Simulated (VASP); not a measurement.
# CeSnRu (C2/m) in VASP: notebook, part 2 of 2

VASP 6.6.1.

## 3. Electric field gradients, PBEsol+U, collinear spin, ferromagnetic start

Input file INCAR:

```
PREC = Accurate
ENCUT = 520
EDIFF = 1E-7
ISMEAR = -1
SIGMA = 0.05
LREAL = False
LASPH = True
NELM = 100
ALGO = Normal
ISIF = 2
LWAVE = False
LCHARG = False
ISPIN = 2
MAGMOM = 1 1 1 1 0 0 0 0 0 0 0 0
LORBIT = 11
LMAXMIX = 6
LDAU = True
LDAUTYPE = 2
LDAUL = 3 -1 -1
LDAUU = 5 0 0
LDAUJ = 0 0 0
LDAUPRINT = 1
GGA = PS
LEFG = True
```

Input file KPOINTS:

```
regular mesh
0
Gamma
  3 3 2
```

Input file POSCAR:

```
CeSnRu
1.0
    5.8972577168     -2.4183578600      0.0000000000
    5.8972577168      2.4183578600      0.0000000000
   -2.6415727294      0.0000000000      9.6331202497
Ce Sn Ru
4 4 4
Direct
    0.8655237600      0.8655237600      0.5829337100
    0.1344762400      0.1344762400      0.4170662900
    0.1348896400      0.1348896400      0.9169448800
    0.8651103600      0.8651103600      0.0830551200
    0.5859974800      0.5859974800      0.1619578600
    0.5868012800      0.5868012800      0.6616901000
    0.4140025200      0.4140025200      0.8380421400
    0.4131987200      0.4131987200      0.3383099000
    0.1870165900      0.1870165900      0.1562287100
    0.8123999700      0.8123999700      0.3430240800
    0.8129834100      0.8129834100      0.8437712900
    0.1876000300      0.1876000300      0.6569759200
```

Potentials or basis: VASP PAW PBE potentials, release 64 (Ce, Sn_d, Ru_pv).

Started as:

```sh
cat potpaw_PBE.64/Ce/POTCAR potpaw_PBE.64/Sn_d/POTCAR potpaw_PBE.64/Ru_pv/POTCAR > POTCAR
mpirun -np 1 vasp_std > vasp.out
```

OUTCAR:

```text
PREC = Accurate
   ENCUT = 520
   EDIFF = 1E-7
   ISMEAR = -1
   LREAL = False
   LASPH = True
   NELM = 100
   ISIF = 2
   ISPIN = 2
   LORBIT = 11
   GGA = PS

 ion  position               nearest neighbor table
   1  0.866  0.866  0.583-  10 2.31  11 2.83   7 3.45   7 3.45
   2  0.134  0.134  0.417-  12 2.31   9 2.83   5 3.45   5 3.45
   3  0.135  0.135  0.917-   9 2.31  12 2.83   6 3.45   6 3.45
   4  0.865  0.865  0.083-  11 2.31  10 2.83   8 3.45   8 3.45
   5  0.586  0.586  0.162-   9 2.70   9 2.70  10 2.80   8 3.03   7 3.33   2 3.45   2 3.45
   6  0.587  0.587  0.662-  12 2.70  12 2.70  11 2.80   7 3.03   8 3.34   3 3.45   3 3.45
   7  0.414  0.414  0.838-  11 2.70  11 2.70  12 2.80   6 3.03   5 3.33   1 3.45   1 3.45
[... 2007 lines left out ...]
   9       0.528       0.145       1.000
  10       0.530       0.146       1.000
  11       0.528       0.145       1.000
  12       0.530       0.146       1.000
----------------------------------------------------------------------

 total charge

# of ion       s       p       d       f       tot
--------------------------------------------------
    1        2.023   5.655   1.299   0.844   9.821
    2        2.023   5.655   1.299   0.844   9.821
    3        2.023   5.654   1.306   0.847   9.830
    4        2.023   5.654   1.306   0.847   9.830
    5        1.131   1.239  10.012   0.000  12.382
    6        1.131   1.240  10.012   0.000  12.383
    7        1.131   1.239  10.012   0.000  12.382
    8        1.131   1.240  10.012   0.000  12.383
    9        0.330   6.204   6.337   0.000  12.871
   10        0.331   6.203   6.334   0.000  12.869
   11        0.330   6.204   6.337   0.000  12.871
   12        0.331   6.203   6.334   0.000  12.869
--------------------------------------------------
tot         13.939  52.392  70.601   3.382 140.314

 magnetization (x)

# of ion       s       p       d       f       tot
--------------------------------------------------
    1       -0.000   0.000  -0.000  -0.000  -0.000
    2       -0.000   0.000  -0.000  -0.000  -0.000
    3       -0.000   0.000  -0.000  -0.000  -0.000
    4       -0.000   0.000  -0.000  -0.000  -0.000
    5        0.000   0.000   0.000   0.000   0.000
    6        0.000  -0.000   0.000   0.000  -0.000
    7        0.000   0.000   0.000   0.000   0.000
    8        0.000  -0.000   0.000   0.000  -0.000
    9        0.000  -0.000   0.000   0.000   0.000
   10        0.000   0.000   0.000   0.000   0.000
   11        0.000  -0.000   0.000   0.000   0.000
   12        0.000   0.000   0.000   0.000   0.000
--------------------------------------------------
tot         -0.000   0.000   0.000  -0.000  -0.000
```

OSZICAR:

```text
N       E                     dE             d eps       ncg     rms          rms(c)
DAV:   1     0.258975244106E+04    0.25898E+04   -0.68562E+04  3144   0.232E+03
DAV:   2     0.567235831818E+03   -0.20225E+04   -0.19119E+04  3416   0.665E+02
DAV:   3     0.303841611430E+02   -0.53685E+03   -0.50954E+03  3376   0.314E+02
DAV:   4    -0.803226740720E+02   -0.11071E+03   -0.10542E+03  4376   0.112E+02
[... 27 lines left out ...]
DAV:  32    -0.821842478797E+02   -0.60760E-06   -0.73203E-06  4408   0.912E-03    0.529E-03
DAV:  33    -0.821842477209E+02    0.15882E-06   -0.31057E-06  4264   0.629E-03    0.265E-03
DAV:  34    -0.821842479249E+02   -0.20402E-06   -0.59586E-07  3264   0.326E-03    0.221E-03
DAV:  35    -0.821842478432E+02    0.81709E-07   -0.34283E-07  3040   0.262E-03
   1 F= -.82184248E+02 E0= -.82152892E+02  d E =-.627112E-01  mag=    -0.0000
```

It took 24 min on 1 thread of Intel Xeon 6975P-C (Granite Rapids), shared host; peak memory 0.74 GiB.

Results:

```
Free energy                                           : -82.1842 eV
Pressure                                              : -1.4 GPa
Largest force                                         : 0.974 eV/Å
Band gap on the k mesh                                : none (metal or under the smearing width)
Net moment                                            : 0.00 μB per cell
Valence electrons inside the program's atomic spheres : Ce 9.82, 9.83; Sn 12.38; Ru 12.87
```

Forces in eV/Å, atoms in the order of the input:
```
Ce   0.056  0.000  0.958
Ce  -0.056  0.000 -0.958
Ce  -0.067  0.000 -0.972
Ce   0.067  0.000  0.972
Sn   0.024  0.000 -0.110
Sn   0.009  0.000 -0.108
Sn  -0.024  0.000  0.110
Sn  -0.009  0.000  0.108
Ru  -0.046  0.000  0.872
Ru   0.039  0.000 -0.820
Ru   0.046  0.000 -0.872
Ru  -0.039  0.000  0.820
```

Electric field gradients, principal values (V/Å²):
| atom | Vxx | Vyy | Vzz |
| --- | --- | --- | --- |
| 1 Ce | -60.655 | -127.418 | 188.073 |
| 2 Ce | -60.655 | -127.418 | 188.073 |
| 3 Ce | -63.172 | -129.619 | 192.792 |
| 4 Ce | -63.172 | -129.619 | 192.792 |
| 5 Sn | 9.401 | 148.621 | -158.022 |
| 6 Sn | 11.257 | 148.056 | -159.313 |
| 7 Sn | 9.401 | 148.621 | -158.022 |
| 8 Sn | 11.257 | 148.056 | -159.313 |
| 9 Ru | -93.357 | -125.026 | 218.383 |
| 10 Ru | -93.555 | -125.458 | 219.013 |
| 11 Ru | -93.357 | -125.026 | 218.383 |
| 12 Ru | -93.555 | -125.458 | 219.013 |

Eigenvalues of the final occupation matrices:
| site | spin | trace | eigenvalues |
| --- | --- | --- | --- |
| site 1 f | 1 | 0.43 | 0.01 0.02 0.02 0.02 0.07 0.09 0.19 |
| site 1 f | 2 | 0.43 | 0.01 0.02 0.02 0.02 0.07 0.09 0.19 |
| site 2 f | 1 | 0.43 | 0.01 0.02 0.02 0.02 0.07 0.09 0.19 |
| site 2 f | 2 | 0.43 | 0.01 0.02 0.02 0.02 0.07 0.09 0.19 |
| site 3 f | 1 | 0.43 | 0.01 0.02 0.02 0.02 0.08 0.09 0.19 |
| site 3 f | 2 | 0.43 | 0.01 0.02 0.02 0.02 0.08 0.09 0.19 |
| site 4 f | 1 | 0.43 | 0.01 0.02 0.02 0.02 0.08 0.09 0.19 |
| site 4 f | 2 | 0.43 | 0.01 0.02 0.02 0.02 0.08 0.09 0.19 |

Caveat: the k mesh is coarse (spacing up to 0.47 Å⁻¹), so the values aren't converged; the magnetic or orbital state may not be the lowest; the PAW data sets were made with another functional, which shifts forces and pressure a little; spin-orbit coupling is left out, which moves the levels of the heavy elements. The state reached can hang on the start; a lower one may exist.
